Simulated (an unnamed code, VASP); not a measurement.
# SnP: VASP beside the unnamed code

Aim: how closely do two programs agree when they are given the same cell, functional and k mesh?

Calculated with the unnamed code; plane waves, with VASP 6.6.1 beside it; single point at LDA.

## 1. The starting structure

The structure is tetragonal, space group I4mm (No. 107). Conventional cell: a = 3.831 Å, b = 3.831 Å, c = 5.963 Å, α = 90.00°, β = 90.00°, γ = 90.00°. P has 5 Sn at 2.55 to 2.74 Å nearest. Nearest to Sn lie 5 P at 2.55 to 2.74 Å. Farther neighbours are not listed.

Coordinates:

```cif
data_structure
_symmetry_space_group_name_H-M 'P 1'
_symmetry_Int_Tables_number 1
_cell_length_a 5.4179
_cell_length_b 5.4179
_cell_length_c 7.0876
_cell_angle_alpha 112.470
_cell_angle_beta 112.470
_cell_angle_gamma 90.000
_cell_volume 175.03
loop_
_atom_site_label
_atom_site_type_symbol
_atom_site_fract_x
_atom_site_fract_y
_atom_site_fract_z
_atom_site_occupancy
P1 P 0.03600 0.53600 0.07200 1
Sn2 Sn 0.25000 0.75000 0.50000 1
Sn3 Sn 0.50000 0.50000 0.00000 1
Sn4 Sn 0.75000 0.25000 0.50000 1
Sn5 Sn 0.00000 0.00000 0.00000 1
P6 P 0.28600 0.28600 0.57200 1
P7 P 0.53600 0.03600 0.07200 1
P8 P 0.78600 0.78600 0.57200 1
```

## 2. VASP: single point, LDA

With cell and atoms fixed, the geometry can't cause a difference; cores, projectors, grids and the points listed under the comparison can.

Lines of VASP's logs that name or quote its potential files are left out.

File INCAR:

```
SYSTEM = SnP
PREC = Accurate
ENCUT = 400
EDIFF = 1E-05
NELM = 100
ISMEAR = 0
SIGMA = 0.05
LREAL = .FALSE.
ALGO = Normal
GGA = CA
NBANDS = 47
LWAVE = .FALSE.
LCHARG = .FALSE.
KPAR = 4
NCORE = 2
ICORELEVEL = 1
```

File POSCAR:

```
SnP
1.0
    3.8310000000     -3.8310000000      0.0000000000
   -3.8310000000     -3.8310000000      0.0000000000
    0.0000000000      3.8310000000     -5.9630000000
P Sn P
1 4 3
Direct
    0.0360000000      0.5360000000      0.0720000000
    0.2500000000      0.7500000000      0.5000000000
    0.5000000000      0.5000000000      0.0000000000
    0.7500000000      0.2500000000      0.5000000000
    0.0000000000      0.0000000000      0.0000000000
    0.2860000000      0.2860000000      0.5720000000
    0.5360000000      0.0360000000      0.0720000000
    0.7860000000      0.7860000000      0.5720000000
```

File KPOINTS:

```
Automatic mesh
0
Gamma
4 4 3
0 0 0
```

The projector-augmented-wave data sets are P, Sn_d and P (PBE family, release 64).

Launch:

```console
> mpirun -np 8 vasp_std
```

Numbers of over 12 decimals in the logs are rounded to 6 here.

Output:

```text
[banner, memory and clock lines left out]
running    8 mpi-ranks, on    1 nodes
 distrk:  each k-point on    2 cores,    4 groups
 distr:  one band on    2 cores,    1 groups

 POSCAR found type information on POSCAR P SnP
 POSCAR found :  3 types and       8 ions
|                                                                             |
|               ----> ADVICE to this user running VASP <----                  |
|                                                                             |
|     You enforced a specific xc type in the INCAR file but a different       |
|     [... a line on the potential file left out ...]
|     I HOPE YOU KNOW WHAT YOU ARE DOING!                                     |
|                                                                             |

 LDA part: xc-table for (Slater(with rela. corr.)+CA(PZ))
 , standard interpolation
|                                                                             |
|           W    W    AA    RRRRR   N    N  II  N    N   GGGG   !!!           |
|           W    W   A  A   R    R  NN   N  II  NN   N  G    G  !!!           |
|           W    W  A    A  R    R  N N  N  II  N N  N  G       !!!           |
|           W WW W  AAAAAA  RRRRR   N  N N  II  N  N N  G  GGG   !            |
|           WW  WW  A    A  R   R   N   NN  II  N   NN  G    G                |
|           W    W  A    A  R    R  N    N  II  N    N   GGGG   !!!           |
|                                                                             |
|     Your reciprocal lattice and k-lattice belong to different lattice       |
|     classes:                                                                |
|                                                                             |
|        The reciprocal lattice is body-centered tetragonal,                  |
|        whereas your k-lattice is base-centered monoclinic.                  |
|                                                                             |
|     Results are often still useful ...                                      |
|                                                                             |

 POSCAR, INCAR and KPOINTS ok, starting setup
 FFT: planning ... GRIDC
 FFT: planning ... GRID_SOFT
 FFT: planning ... GRID
 WAVECAR not read
 entering main loop
       N       E                     dE             d eps       ncg     rms          rms(c)
DAV:   1     0.741656923363E+03    0.74166E+03   -0.30378E+04  1678   0.188E+03
DAV:   2     0.761120039248E+02   -0.66554E+03   -0.64720E+03  1598   0.551E+02
DAV:   3    -0.364180928011E+02   -0.11253E+03   -0.10820E+03  1840   0.191E+02
DAV:   4    -0.431800860899E+02   -0.67620E+01   -0.66873E+01  1988   0.483E+01
DAV:   5    -0.433843807322E+02   -0.20429E+00   -0.20395E+00  2250   0.872E+00    0.699E+00
DAV:   6    -0.425774013102E+02    0.80698E+00   -0.18042E+00  2208   0.896E+00    0.407E+00
DAV:   7    -0.425209060042E+02    0.56495E-01   -0.48313E-01  2070   0.309E+00    0.152E+00
DAV:   8    -0.425092748707E+02    0.11631E-01   -0.64312E-02  2168   0.157E+00    0.303E-01
DAV:   9    -0.425080274420E+02    0.12474E-02   -0.74071E-03  2086   0.581E-01    0.925E-02
DAV:  10    -0.425080998230E+02   -0.72381E-04   -0.67828E-04  2178   0.139E-01    0.438E-02
DAV:  11    -0.425081004081E+02   -0.58514E-06   -0.64851E-05  1814   0.697E-02
   1 F= -.42508100E+02 E0= -.42504723E+02  d E =-.675444E-02
```

From OUTCAR (step 2):

```text
ion  position               nearest neighbor table
   1  0.036  0.536  0.072-   2 2.55   5 2.74   3 2.74   3 2.74   5 2.74
   2  0.250  0.750  0.500-   1 2.55   6 2.74   8 2.74   6 2.74   8 2.74
   3  0.500  0.500  0.000-   6 2.55   7 2.74   1 2.74   1 2.74   7 2.74
   4  0.750  0.250  0.500-   7 2.55   8 2.74   6 2.74   6 2.74   8 2.74
   5  0.000  0.000  0.000-   8 2.55   1 2.74   7 2.74   7 2.74   1 2.74
   6  0.286  0.286  0.572-   3 2.55   2 2.74   4 2.74   2 2.74   4 2.74
   7  0.536  0.036  0.072-   4 2.55   3 2.74   5 2.74   3 2.74   5 2.74
   8  0.786  0.786  0.572-   5 2.55   4 2.74   2 2.74   4 2.74   2 2.74

  LATTYP: Found a body centered tetragonal cell.
 ALAT       =     5.4178521575
 C/A-ratio  =     2.2012413136

 Subroutine GETGRP returns: Found  8 space group operations
 (whereof  4 operations were pure point group operations)

The static configuration has the point symmetry C_2v.
 The point group associated with its full space group is C_4v.

 Found     17 irreducible k-points:

   k-points           NKPTS =     17   k-points in BZ     NKDIM =     17   number of bands    NBANDS=     47

   dimension x,y,z NGX =    36 NGY =   36 NGZ =   48
   dimension x,y,z NGXF=    72 NGYF=   72 NGZF=   96

   ENCUT  =  400.0 eV  29.40 Ry    5.42 a.u.   8.84  8.84 11.56*2*pi/ulx,y,z

   NELECT =      76.0000    total number of electrons

 k-points in reciprocal lattice and weights: Automatic mesh
   0.00000000  0.00000000  0.00000000       0.021
   0.25000000  0.00000000  0.00000000       0.083
   0.50000000  0.00000000  0.00000000       0.042
   0.25000000  0.25000000  0.00000000       0.042
   0.50000000  0.25000000  0.00000000       0.083
  -0.25000000  0.25000000  0.00000000       0.042
   0.50000000  0.50000000  0.00000000       0.021
   0.00000000  0.00000000  0.33333333       0.042
   0.25000000  0.00000000  0.33333333       0.083
[...]
-0.25000000  0.50000000  0.33333333       0.083
  -0.25000000 -0.25000000  0.33333333       0.042

 the core state eigenenergies are
   1-  1s  -2070.4034  2s   -160.5966  2p   -111.0683
   2-  1s -28995.4975  2s  -4366.9734  2p  -3918.5982  3s   -833.1144  3p   -686.6625
       3d   -461.3862  4s   -121.8705  4p    -77.6306
   3-  1s -28995.4965  2s  -4366.9724  2p  -3918.5972  3s   -833.1135  3p   -686.6617
       3d   -461.3854  4s   -121.8700  4p    -77.6300
   4-  1s -28995.4975  2s  -4366.9734  2p  -3918.5982  3s   -833.1144  3p   -686.6625
       3d   -461.3862  4s   -121.8705  4p    -77.6306
   5-  1s -28995.4965  2s  -4366.9724  2p  -3918.5972  3s   -833.1135  3p   -686.6617
       3d   -461.3854  4s   -121.8700  4p    -77.6300
   6-  1s  -2070.4036  2s   -160.5968  2p   -111.0686
   7-  1s  -2070.4034  2s   -160.5966  2p   -111.0683
   8-  1s  -2070.4036  2s   -160.5968  2p   -111.0686

 E-fermi :   7.7982

 k-point     1 :       0.0000    0.0000    0.0000
  band No.  band energies     occupation
    ...
     36       6.1891      2.00000
     37       6.1891      2.00000
     38       6.5435      2.00000
     39       7.2045      2.00000
     40       7.2045      2.00000
     41      10.3343      0.00000
     42      10.3343      0.00000
     43      10.4169      0.00000
     44      11.7451      0.00000
     45      12.2312      0.00000
    ...

 k-point     2 :       0.2500    0.0000    0.0000
  band No.  band energies     occupation
    ...
     35       5.5784      2.00000
     36       6.2131      2.00000
     37       6.2637      2.00000
     38       6.8947      2.00000
     39       6.9147      2.00000
     40       8.4432      0.00000
     41      10.1366      0.00000
     42      10.7355      0.00000
     43      10.8906      0.00000
     44      11.3820      0.00000
    ...

 k-point     3 :       0.5000    0.0000    0.0000
  band No.  band energies     occupation
    ...
     34       4.2989      2.00000
     35       5.7240      2.00000
     36       5.7240      2.00000
     37       7.7323      1.93754
     38       7.7323      1.93753
     39       8.3141      0.00000
     40       8.3141      0.00000
     41      10.1949      0.00000
     42      10.1949      0.00000
     43      10.5720      0.00000
    ...

  Total       -1.4434409     -1.4434409     -0.6330653      0.0000000      0.0000000      0.0000000
  in kB      -13.2126671    -13.2126671     -5.7948202      0.0000000      0.0000000      0.0000000
  external PRESSURE =     -10.7400515 kB  Pullay stress =       0.0000000 kB

  energy-cutoff  :      400.00
  volume of cell :      175.03
      direct lattice vectors                 reciprocal lattice vectors
     3.831000000 -3.831000000  0.000000000     0.130514226 -0.130514226 -0.083850411
    -3.831000000 -3.831000000  0.000000000    -0.130514226 -0.130514226 -0.083850411
     0.000000000  3.831000000 -5.963000000     0.000000000  0.000000000 -0.167700822

 POSITION                                       TOTAL-FORCE (eV/Angst)
 -----------------------------------------------------------------------------------
     -1.91550     -1.91550     -0.42934         0.000000      0.000000      0.364952
     -1.91550     -1.91550     -2.98150         0.000000     -0.000000     -0.365014
      0.00000     -3.83100      0.00000         0.000000     -0.000000     -0.364920
      1.91550     -1.91550     -2.98150         0.000000      0.000000     -0.365000
      0.00000      0.00000      0.00000         0.000000     -0.000000     -0.364920
      0.00000      0.00000     -3.41084         0.000000     -0.000000      0.364972
      1.91550     -1.91550     -0.42934         0.000000      0.000000      0.364958
      0.00000     -3.83100     -3.41084         0.000000     -0.000000      0.364972
 -----------------------------------------------------------------------------------
    total drift:                                0.000000     -0.000011      0.000057

  FREE ENERGIE OF THE ION-ELECTRON SYSTEM (eV)
  ---------------------------------------------------
  free  energy   TOTEN  =       -42.5081004081 eV

  energy  without entropy=      -42.5013459640  energy(sigma->0) =      -42.50472319

[... 3 further parts left out ...]
```

These are scalar-relativistic Kohn-Sham levels of the ground state, with no core hole, so they are not binding energies.

## 3. The unnamed code: single point, LDA

The unnamed code runs on its default PAW (the set named soft_2) files.

The same cell, functional (in two slightly different forms), mesh and smearing now go to the unnamed code, which takes its cutoff from its data sets.

File input.yaml:

```yaml
crystal:
  lattice:
    - [3.831, -3.831, 0.0]
    - [-3.831, -3.831, 0.0]
    - [0.0, 3.831, -5.963]
  atoms:
    - { symbol: P, position: [0.036, 0.536, 0.072] }
    - { symbol: Sn, position: [0.25, 0.75, 0.5] }
    - { symbol: Sn, position: [0.5, 0.5, 0.0] }
    - { symbol: Sn, position: [0.75, 0.25, 0.5] }
    - { symbol: Sn, position: [0.0, 0.0, 0.0] }
    - { symbol: P, position: [0.286, 0.286, 0.572] }
    - { symbol: P, position: [0.536, 0.036, 0.072] }
    - { symbol: P, position: [0.786, 0.786, 0.572] }
hamiltonian:
  xc: lda
  pseudopotentials: { kind: paw }
kpoints:
  mp_grid: { grid: [4, 4, 3] }
scf:
  occupations: { method: gaussian, width: 0.05 }
  n_extra_bands: 6
output:
  forces: true
  stress: true
  eigenvalues: true
```

Launch:

```console
> dft run input.yaml --threads 4 --pin off --max-ram 9216MiB --backend cpu --events-out ev --progress --plain --runs-dir out
```

Output:

```text
Warning: crystal.symmetry: narrowed to the stabiliser of the k-point mesh — unitary ops 32 → 8; excluded 24 operations that carry a point of the 4×4×3 mesh (shift [0, 0, 0]) off the mesh (the run samples exactly the mesh kpoints.mp_grid names, as under crystal.symmetry.detect: false, and its converged state has the mesh's symmetry, not the crystal's; ε∞, the Born charges and the force constants of a linear response (`dielectric:` by the response, `phonons.method: dfpt`) are averaged over those of the crystal's operations that the state keeps within a tolerance, where `mesh_tensors`, `unaveraged_element` or `gamma_mean_max_change_ev_ang2` stands beside them; [rest of the remark cut]
scf.n_extra_bands = 6 over 38 filled bands (N_el = 76.0): the run solves 44 bands
Engine: dft, aarch64-unknown-linux-gnu
Pseudopotentials: kind: paw
Pseudopotential: P, paw, valence charge 5, recommended cutoff 420 eV (normal), P.paw
Pseudopotential: Sn, paw, valence charge 14, recommended cutoff 420 eV (normal), Sn.paw
Functional definition: SPW92
  exchange = slater_x
  correlation = pw_c
Crystal: 8 atoms, lattice volume = 175.033 Å³
Basis set: ecut = 420 eV, 3427 PW (Γ)
Bands: 44, of which v1, the nominal top of the filled ones, is band 38 counted from 1 (37 counted from 0)
Symmetry: 8 space group operations
k-points: 17 of 48 (time reversal used)
Non-local potential: P, projectors of the file, l = 0: 2, l = 1: 2, l = 2: 2
Non-local potential: Sn, projectors of the file, l = 0: 2, l = 1: 2, l = 2: 2, l = 3: 2
PAW form: soft (Blöchl's): semilocal exchange-correlation on the pseudo side does not see the compensation charge
PAW frozen core: P, regenerated for the run's functional, and the local potential with it (the file was generated under x = pbe(κ = 0.804, μ = 0.219515), c = pbe(β = 0.066725))
PAW frozen core: Sn, regenerated for the run's functional, and the local potential with it (the file was generated under x = pbe(κ = 0.804, μ = 0.219515), c = pbe(β = 0.066725))
PAW one-centre angular grid: P, 110 points (default); XC on 64 Gauss nodes
PAW one-centre angular grid: Sn, 590 points (default); XC on 64 Gauss nodes
Initial density: superposition of atomic densities (neutral atoms: chi_scale 0, normalization atom), corrected by the library's trained network
Initial wavefunctions: pseudopotential atomic-orbital guess
Functional: x = slater, c = lda
SCF iter   1: F=—  HF=-26422.281407 eV  |F-HF|=—  |Δ(HF+E_count)|=         —  Δρ=7.08e-3  dr2=6.99e-2  ethr=1.77e-3  ⟨swp⟩=10.3  Hψ=3606  notcnv=0  defer=1
preconditioner: auto → Kerker (q_TF=auto, 2.374 Å⁻¹)  [metal: Δε(μ)=0.014 eV  Ē_g=15.873 eV  σ=0.050 eV  W_gap=0.15  n_scr=36 (ndim 8)  ℏωp=24.5 eV  f_vac=0.000  D(μ)=5.43/eV (n_scr^D=36)]
SCF iter   2: F=—  HF=-26422.260174 eV  |F-HF|=—  |Δ(HF+E_count)|=   2.12e-2  Δρ=3.71e-3  dr2=2.15e-2  ethr=9.20e-5  ⟨swp⟩=2.2  Hψ=1178  notcnv=0  defer=16
SCF iter   3: F=—  HF=-26422.252685 eV  |F-HF|=—  |Δ(HF+E_count)|=   7.49e-3  Δρ=4.85e-4  dr2=4.94e-4  ethr=2.83e-5  ⟨swp⟩=2.4  Hψ=1130  notcnv=0  defer=16
SCF iter   4: F=—  HF=-26422.252534 eV  |F-HF|=—  |Δ(HF+E_count)|=   1.50e-4  Δρ=9.14e-5  dr2=1.58e-5  ethr=6.50e-7  ⟨swp⟩=2.5  Hψ=1162  notcnv=0  defer=16
SCF iter   5: F=—  HF=-26422.252525 eV  |F-HF|=—  |Δ(HF+E_count)|=   9.66e-6  Δρ=2.62e-5  dr2=1.35e-6  ethr=2.08e-8  ⟨swp⟩=2.0  Hψ=1353  notcnv=0  defer=16
SCF iter   6: F=—  HF=-26422.252524 eV  |F-HF|=—  |Δ(HF+E_count)|=   6.24e-7  Δρ=7.93e-6  dr2=1.27e-7  ethr=1.77e-9  ⟨swp⟩=2.0  Hψ=1360  notcnv=0  defer=16
SCF iter   7: F=-26422.252524 eV  HF=-26422.252524 eV  |F-HF|=8.91e-10  |Δ(HF+E_count)|=   1.29e-8  Δρ=2.01e-6  dr2=7.52e-9  ethr=1.32e-10  ⟨swp⟩=10.9  Hψ=3058  notcnv=0
SCF 1 converged in 7 iterations: F = -26422.252524 eV  dr2 = 7.52e-9
  greatest PAW one-centre occupation: 0.993 electrons in one spin orbital (limit 2), on the Sn atom at site 4 (counted from 0), in its partial waves of l = 2
SCF converged after 7 iterations
Free energy (F): -26422.252524 eV
Harris-Foulkes:  -26422.252524 eV  (|F-HF|=8.91e-10)
Internal energy: -26422.245713 eV  (E = F + TS)
E sigma→0 (E₀):  -26422.249118 eV
Entropy (-TS):   -0.006811 eV (-0.851 meV/atom)
Fermi energy:    9.931668 eV
--- Per-component energies (eV) ---
  E_band       = -312.882190
  E_kinetic    = 1033.562047
  E_local      = -3949.634932  (includes V_loc(G=0)·N_el)
  E_nonlocal   = 30.523085
  E_hartree    = 2334.667235
  E_xc         = -1760.852053
  E_vxc        = -638.314836  (∫ρ·V_xc dr)
  E_paw        = -18142.754623  (= ΣΔE_a)
  E_vpaw       = -1458.353407  (= ΣTr[D̂ρ^β])
  E_aug_tail   = 0.000010  (compensation charges beyond the density's cutoff)
  E_ewald      = -5969.925481
  E_core_change = 2.168999  (= ΣΔE_core)
  E_smearing   = -0.006811  (= −TS)
  E_closure    = 0.000000  (closes the sum)
  Σ components = -26422.252524   (vs F -26422.252524, Δ=0.00e0)
--- Forces (eV/Å), atoms counted from 1 ---
  atom   1  P      0.00000000     0.00925874     0.35524599
  atom   2  Sn     0.00000000    -0.00925929    -0.35524443
  atom   3  Sn     0.00000000    -0.00925929    -0.35524443
  atom   4  Sn     0.00000000    -0.00925929    -0.35524443
  atom   5  Sn     0.00000000    -0.00925929    -0.35524443
  atom   6  P      0.00000000     0.00925874     0.35524599
  atom   7  P      0.00000000     0.00925874     0.35524599
  atom   8  P      0.00000000     0.00925874     0.35524599
  max |Σ_I F_I| component: 6.22e-6 eV/Å
--- Stress (GPa, compression-positive) ---
       -1.553376       0.000000       0.000000
        0.000000      -1.709780      -0.038916
        0.000000      -0.038916      -0.753650
  P = ⅓ Tr σ = -1.3389 GPa (-13.389 kbar)
--- Band table (eV; the first three rows and the last of 17) ---
  k-point 0: bands = [... 34 lower, 7.8296, 8.3383, 8.3398, 8.6931, 9.3434, 9.3434, 12.4695, 12.4695, ... 2 higher]
  k-point 1: bands = [... 34 lower, 7.2433, 7.4029, 7.4029, 7.7780, 7.7792, 9.6029, 11.9540, 11.9540, ... 2 higher]
  k-point 2: bands = [... 34 lower, 7.7295, 8.3531, 8.4133, 9.0305, 9.0543, 10.5692, 12.2726, 12.8677, ... 2 higher]
  k-point 16: bands = [... 34 lower, 8.9516, 8.9516, 11.0725, 11.0725, 11.1390, 11.1391, 11.6740, 11.6740, ... 2 higher]
```

Wall time 3 s (4 threads of Arm Neoverse V2, shared host); peak memory 0.48 GiB; 11 s of CPU time.

The run ends at a pressure of -1.34 GPa, with forces up to 0.36 eV/Å.

## 4. Side by side

Known differences besides the potentials themselves: the two LDA forms differ slightly; the cutoff is 420 eV in the unnamed code and 400 eV in VASP; the unnamed code makes its cores anew for this functional, VASP keeps those of its PBE data sets; VASP's log shows a relativistic correction to its local exchange, the unnamed code's none. Total energies have different zeros and are not compared.

The two programs side by side:

```
      quantity  unnamed  VASP  difference
pressure (GPa)   -1.34  -1.07       -0.26
```

Forces (eV/Å; atoms numbered as in POSCAR):

```
atom        unnamed x, y, z          VASP x, y, z
  P1    0.000, 0.009, 0.355   0.000, 0.000, 0.365
 Sn2  0.000, -0.009, -0.355  0.000, 0.000, -0.365
 Sn3  0.000, -0.009, -0.355  0.000, 0.000, -0.365
 Sn4  0.000, -0.009, -0.355  0.000, 0.000, -0.365
 Sn5  0.000, -0.009, -0.355  0.000, 0.000, -0.365
  P6    0.000, 0.009, 0.355   0.000, 0.000, 0.365
  P7    0.000, 0.009, 0.355   0.000, 0.000, 0.365
  P8    0.000, 0.009, 0.355   0.000, 0.000, 0.365
```

The forces differ by 7.8 meV/Å r.m.s., which is 3.7 % of the r.m.s. force of 0.21 eV/Å (both taken over all components).

## 5. Summary of results

```yaml
r_m_s_force_difference_single_point_lda: 3.7 % of the r.m.s. force
```

**Reading.** The r.m.s. force difference is 3.7 % of the r.m.s. force (single point, LDA), beyond the 3 % picked in this series as the mark of a large difference. How closely two codes agree says nothing of how well the functional describes the real material.

[Lines on the potential files, build, host, timing and source positions are cut from VASP's logs without a mark.]

[Logs are printed without paths, hosts, clocks, repeated set-up lines and the standing remarks that a program may print on its own settings, such as how far it seeks lower states.]

[Hosts, paths, dates, database ids (printed as entryN), source tags and the programs' standing remarks are cut or masked in the printed files.]
